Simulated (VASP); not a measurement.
# KNaCl2 (R-3m) in VASP: notebook

KNaCl2 is run at these levels: PBEsol; tasks: single point.

All numbers are computed with VASP 6.6.1; they aren't measurements. Logs are shortened: lines on timing, memory, paths and dates and some standing lists are left out, and cuts for length are marked.

## (1) The cell of the first run

The structure is trigonal, space group R-3m (No. 166). The conventional cell has a = 4.169 Å, b = 4.169 Å, c = 20.715 Å, α = 90.00°, β = 90.00°, γ = 120.00°. Within 4.0 Å of K (site symmetry -3m) lie 6 Cl at 3.07 Å. Na (site symmetry -3m) has 6 Cl at 2.86 Å within 3.8 Å. Cl (site symmetry 3m) has 3 Na at 2.86 Å and 3 K at 3.07 Å within 3.8 Å.

## (2) Single point, PBEsol

INCAR

```
SYSTEM = KNaCl2
PREC = Accurate
ENCUT = 520
EDIFF = 1E-6
ISMEAR = -1
SIGMA = 0.35
LREAL = .False.
LASPH = .True.
NELM = 60
ALGO = Normal
ISIF = 2
LWAVE = .False.
LCHARG = .True.
GGA = PS
LELF = .True.
LVHAR = .True.
NBANDS = 23
```

KPOINTS

```
Automatic mesh
0
Gamma
  6 6 6
  0 0 0
```

POSCAR

```
KNaCl2
1.0
    2.0847390435      1.2036246480      6.9048485492
   -2.0847390435      1.2036246480      6.9048485492
    0.0000000000     -2.4072492959      6.9048485492
K Na Cl
1 1 2
Direct
    0.5000000000      0.5000000000      0.5000000000
    0.0000000000      0.0000000000      0.0000000000
    0.7412724837      0.7412724837      0.7412724837
    0.2587275163      0.2587275163      0.2587275163
```

Potentials or basis: VASP PAW PBE potentials, release 64 (K_sv, Na_pv, Cl).

Command:

```sh
$ cat potpaw_PBE.64/K_sv/POTCAR potpaw_PBE.64/Na_pv/POTCAR potpaw_PBE.64/Cl/POTCAR > POTCAR
$ mpirun -np 1 vasp_std > vasp.out
```

OUTCAR:

```text
SYSTEM = KNaCl2
   PREC = Accurate
   ENCUT = 520
   EDIFF = 1E-6
   ISMEAR = -1
   LREAL = .False.
   LASPH = .True.
   NELM = 60
   ISIF = 2
   GGA = PS

 ion  position               nearest neighbor table
   1  0.500  0.500  0.500-   4 3.07   4 3.07   3 3.07   3 3.07   4 3.07   3 3.07
   2  0.000  0.000  0.000-
   3  0.741  0.741  0.741-   1 3.07   1 3.07   1 3.07
   4  0.259  0.259  0.259-   1 3.07   1 3.07   1 3.07

  LATTYP: Found a trigonal (rhomboedric) cell.
 ALAT       =     7.3124402671
 COS(alpha) =     0.8374418557

  Lattice vectors:

 A1 = (   2.0847390435,   1.2036246480,   6.9048485492)
 A2 = (  -2.0847390435,   1.2036246480,   6.9048485492)
 A3 = (   0.0000000000,  -2.4072492959,   6.9048485492)

Analysis of symmetry for initial positions (statically):
=====================================================================
 Subroutine PRICEL returns:
 Original cell was already a primitive cell.

 Routine SETGRP: Setting up the symmetry group for a
 trigonal (rhombohedral) supercell.

 Subroutine GETGRP returns: Found 12 space group operations
 (whereof 12 operations were pure point group operations)
 out of a pool of 12 trial point group operations.

The static configuration has the point symmetry D_3d.

Analysis of symmetry for dynamics (positions and initial velocities):
=====================================================================
 Subroutine PRICEL returns:
 Original cell was already a primitive cell.

 Routine SETGRP: Setting up the symmetry group for a
 trigonal (rhombohedral) supercell.

 Subroutine GETGRP returns: Found 12 space group operations
 (whereof 12 operations were pure point group operations)
 out of a pool of 12 trial point group operations.

The dynamic configuration has the point symmetry D_3d.

 Subroutine INISYM returns: Found 12 space group operations
 (whereof 12 operations are pure point group operations),
 and found     1 'primitive' translations

----------------------------------------------------------------------------------------

                                     Primitive cell

  volume of cell :     103.9557

  direct lattice vectors                    reciprocal lattice vectors
     2.084739043  1.203624648  6.904848549     0.239838171  0.138470633  0.048275256
    -2.084739043  1.203624648  6.904848549    -0.239838171  0.138470633  0.048275256
     0.000000000 -2.407249296  6.904848549     0.000000000 -0.276941266  0.048275256

  length of vectors
     7.312440267  7.312440267  7.312440267     0.281117351  0.281117351  0.281117351

  position of ions in fractional coordinates (direct lattice)
     0.500000000  0.500000000  0.500000000
     0.000000000  0.000000000  0.000000000
     0.741272484  0.741272484  0.741272484
     0.258727516  0.258727516  0.258727516

  ion indices of the primitive-cell ions
   primitive index   ion index
                 1           1
                 2           2
                 3           3
                 4           4

----------------------------------------------------------------------------------------

 KPOINTS: Automatic mesh

Automatic generation of k-mesh.
 Grid dimensions read from file:
 generate k-points for:    6    6    6

 Generating k-lattice:

  Cartesian coordinates                     Fractional coordinates (reciprocal lattice)
     0.039973029  0.023078439  0.008045876     0.166666667  0.000000000  0.000000000
    -0.039973029  0.023078439  0.008045876     0.000000000  0.166666667  0.000000000
     0.000000000 -0.046156878  0.008045876     0.000000000  0.000000000  0.166666667

  Length of vectors
     0.046852892  0.046852892  0.046852892

  Shift w.r.t. Gamma in fractional coordinates (k-lattice)
     0.000000000  0.000000000  0.000000000

 Subroutine IBZKPT returns following result:
 ===========================================

 Found     32 irreducible k-points:

 Following reciprocal coordinates:
            Coordinates               Weight
  0.000000  0.000000  0.000000      1.000000
  0.166667 -0.000000 -0.000000      6.000000
  0.333333 -0.000000 -0.000000      6.000000
  0.500000  0.000000 -0.000000      3.000000
  0.166667  0.166667 -0.000000      6.000000
  0.333333  0.166667 -0.000000     12.000000
[... 16 lines left out ...]
  0.500000  0.500000  0.166667      6.000000
 -0.333333  0.500000  0.166667     12.000000
 [... further k-points ...]
   k-points           NKPTS =     32   k-points in BZ     NKDIM =     32   number of bands    NBANDS=     23
   number of dos      NEDOS =    301   number of ions     NIONS =      4
   total plane-waves  NPLWV = 157464
   dimension x,y,z NGX =    54 NGY =   54 NGZ =   54
   dimension x,y,z NGXF=   108 NGYF=  108 NGZF=  108
   ions per type =               1   1   2
   NGX,Y,Z   is equivalent  to a cutoff of  12.28, 12.28, 12.28 a.u.
   NGXF,Y,Z  is equivalent  to a cutoff of  24.55, 24.55, 24.55 a.u.
 SYSTEM =  KNaCl2
   PREC   = accura    normal or accurate (medium, high low for compatibility)
   ISTART =      0    job   : 0-new  1-cont  2-samecut
   ICHARG =      2    charge: 1-file 2-atom 10-const
   ISPIN  =      1    spin polarized calculation?
   LNONCOLLINEAR =      F non collinear calculations
   LSORBIT =      F    spin-orbit coupling
   LASPH  =      T    aspherical Exc in radial PAW
   ENCUT  =  520.0 eV  38.22 Ry    6.18 a.u.  13.60 13.60 13.60*2*pi/ulx,y,z
   NELM   =     60;   NELMIN=  2; NELMDL= -5     # of ELM steps
   EDIFF  = 0.1E-05   stopping-criterion for ELM
   LREAL  =      F    real-space projection
   EDIFFG = 0.1E-04   stopping-criterion for IOM
   NSW    =      0    number of steps for IOM
   IBRION =     -1    ionic relax: 0-MD 1-quasi-New 2-CG
   NFREE  =      0    steps in history (QN), initial steepest desc. (CG)
   ISIF   =      2    stress and relaxation
   ISYM   =      2    0-nonsym 1-usesym 2-fastsym
   POTIM  = 0.5000    time-step for ionic-motion
   TEBEG  =    0.0;   TEEND  =   0.0 temperature during run
   PSTRESS=    0.0 pullay stress
   NELECT =      30.0000    total number of electrons
   NUPDOWN=      -1.0000    fix difference up-down
   EMIN   =  10.00;   EMAX   =-10.00  energy-range for DOS
   EFERMI =   0.00;   METHOD = LEGACY
   ISMEAR =    -1;   SIGMA  =   0.35  broadening in eV -4-tet -1-fermi 0-gaus
   EFERMI_NEDOS =   21; number of points for ismear=-14 and -15
   IALGO  =     38    algorithm
   IMIX   =      4    mixing-type and parameters
     AMIX     =   0.40;   BMIX     =  1.00
     AMIX_MAG =   1.60;   BMIX_MAG =  1.00
  volume/ion in A,a.u.               =      25.99       175.38
  Fermi-wavevector in a.u.,A,eV,Ry     =   1.081847  2.044394 15.924163  1.170393
  Thomas-Fermi vector in A             =   2.217874
   LORBIT       =      0    0 simple, 1 ext, 2 COOP (PROOUT), +10 PAW based schemes
   GGA     = PS    functional components
   LHFCALC =     F    Hartree Fock is set to
   AEXX    =    0.0000 exact exchange contribution
   IVDW    =     0    specifies the selected vdW correction
   LEPSILON=     F    determine dielectric tensor
   LRPA    =     F    only Hartree local field effects (RPA)
 non-spin polarized calculation
  energy-cutoff  :      520.00
  volume of cell :      103.96
 maximum number of plane-waves:      2821
   NGX = 27   NGY = 27   NGZ = 27

 number of electron      30.0000003 magnetization

 Free energy of the ion-electron system (eV)
  ---------------------------------------------------
  ext. energy  EPLUGINS =         0.00000000
  ---------------------------------------------------
  free energy    TOTEN  =       -13.95711538 eV

  energy without entropy =      -13.95492371  energy(sigma->0) =      -13.95601954

 E-fermi :   1.9491     XC(G=0):  -8.1256

 val. band max:       -1.2545553271   @ k =   0.0000   0.0000   0.0000
 cond. band min:       3.7256489856   @ k =   0.0000   0.0000   0.0000
 fundamental gap:      4.9802043127
 Fermi energy:         1.9490917642

 k-point     1 :       0.0000    0.0000    0.0000
  band No.  band energies     occupation
      1     -28.3059      2.00000
      2     -21.9395      2.00000
      3     -21.9131      2.00000
      4     -21.9131      2.00000
      5     -13.6526      2.00000
      6     -13.6333      2.00000
[... 15 lines left out ...]
     22       8.7868      0.00000
     23       9.6596      0.00000

 k-point     2 :       0.1667   -0.0000   -0.0000
  band No.  band energies     occupation
      1     -28.3018      2.00000
      2     -21.9385      2.00000
      3     -21.9166      2.00000
      4     -21.9138      2.00000
      5     -13.6434      2.00000
      6     -13.5811      2.00000
[... 15 lines left out ...]
     22       8.9416      0.00000
     23       9.2215      0.00000

 k-point     3 :       0.3333   -0.0000   -0.0000
  band No.  band energies     occupation
      1     -28.2937      2.00000
      2     -21.9366      2.00000
      3     -21.9234      2.00000
      4     -21.9151      2.00000
      5     -13.6036      2.00000
      6     -13.4945      2.00000
[... 15 lines left out ...]
     22       9.2329      0.00000
     23       9.2998      0.00000

 k-point     4 :       0.5000    0.0000   -0.0000
  band No.  band energies     occupation
      1     -28.2896      2.00000
      2     -21.9356      2.00000
      3     -21.9267      2.00000
      4     -21.9158      2.00000
      5     -13.5920      2.00000
      6     -13.4390      2.00000
[... 15 lines left out ...]
     22       9.1780      0.00000
     23       9.3754      0.00000

 k-point     5 :       0.1667    0.1667   -0.0000
  band No.  band energies     occupation
      1     -28.3018      2.00000
      2     -21.9385      2.00000
      3     -21.9166      2.00000
      4     -21.9138      2.00000
      5     -13.6688      2.00000
      6     -13.5540      2.00000
[... 434 lines left out ...]
 k-point    22 :      -0.1667    0.3333    0.1667
  band No.  band energies     occupation
      1     -28.2896      2.00000
      2     -21.9356      2.00000
      3     -21.9249      2.00000
      4     -21.9177      2.00000
      5     -13.5906      2.00000
      6     -13.4398      2.00000
[... 15 lines left out ...]
     22       9.6274      0.00000
     23       9.7132      0.00000

 k-point    23 :       0.5000    0.5000    0.1667
  band No.  band energies     occupation
      1     -28.2937      2.00000
      2     -21.9366      2.00000
      3     -21.9234      2.00000
      4     -21.9151      2.00000
      5     -13.6259      2.00000
      6     -13.4718      2.00000
[... 15 lines left out ...]
     22       9.2390      0.00000
     23       9.2446      0.00000

 k-point    24 :      -0.3333    0.5000    0.1667
  band No.  band energies     occupation
      1     -28.2896      2.00000
      2     -21.9356      2.00000
      3     -21.9249      2.00000
      4     -21.9177      2.00000
      5     -13.5722      2.00000
      6     -13.4622      2.00000
[... 15 lines left out ...]
     22       9.3761      0.00000
     23       9.8209      0.00000

 [... further k-points ...]

------------------------ aborting loop because EDIFF is reached ----------------------------------------

  FORCE on cell =-STRESS in cart. coord.  units (eV):
  Direction    XX          YY          ZZ          XY          YZ          ZX
  --------------------------------------------------------------------------------------
  -------------------------------------------------------------------------------------
  Total        0.0216984      0.0216984      0.0025928      0.0000000      0.0000000      0.0000000
  in kB        0.3344177      0.3344177      0.0399609      0.0000000      0.0000000      0.0000000
  external PRESSURE =       0.2362655 kB  Pullay stress =       0.0000000 kB

 VOLUME and BASIS-vectors are now :
 -----------------------------------------------------------------------------
  energy-cutoff  :      520.00
  volume of cell :      103.96
      direct lattice vectors                 reciprocal lattice vectors
     2.084739043  1.203624648  6.904848549     0.239838171  0.138470633  0.048275256
    -2.084739043  1.203624648  6.904848549    -0.239838171  0.138470633  0.048275256
     0.000000000 -2.407249296  6.904848549     0.000000000 -0.276941266  0.048275256

 POSITION                                       TOTAL-FORCE (eV/Angst)
 -----------------------------------------------------------------------------------
      0.00000      0.00000     10.35727         0.000000     -0.000000      0.000000
      0.00000      0.00000      0.00000        -0.000000      0.000000      0.000000
      0.00000      0.00000     15.35512        -0.000000     -0.000000     -0.011698
      0.00000      0.00000      5.35942        -0.000000      0.000000      0.011698
 -----------------------------------------------------------------------------------
    total drift:                               -0.000000      0.000000     -0.000000

  FREE ENERGIE OF THE ION-ELECTRON SYSTEM (eV)
  ---------------------------------------------------
  free  energy   TOTEN  =       -13.9571153776 eV

  energy  without entropy=      -13.9549237086  energy(sigma->0) =      -13.95601954
```

Run time: 6.2 min. Hardware: 1 thread of Intel Xeon 8259CL, shared host; peak memory 0.43 GiB.

What came out:

- Free energy: -13.9571 eV
- Pressure: 0.0 GPa
- Largest force: 0.012 eV/Å
- Band gap on the k mesh: 4.98 eV, direct

Forces on the atoms (eV/Å):
```
K    0.000  0.000  0.000
Na   0.000  0.000  0.000
Cl   0.000  0.000 -0.012
Cl   0.000  0.000  0.012
```

Caveat: the PAW data sets were made with another functional, which shifts forces and pressure a little. A hybrid or GW would open this gap; PBEsol tends to underestimate it.

[end of part 1 of 2]
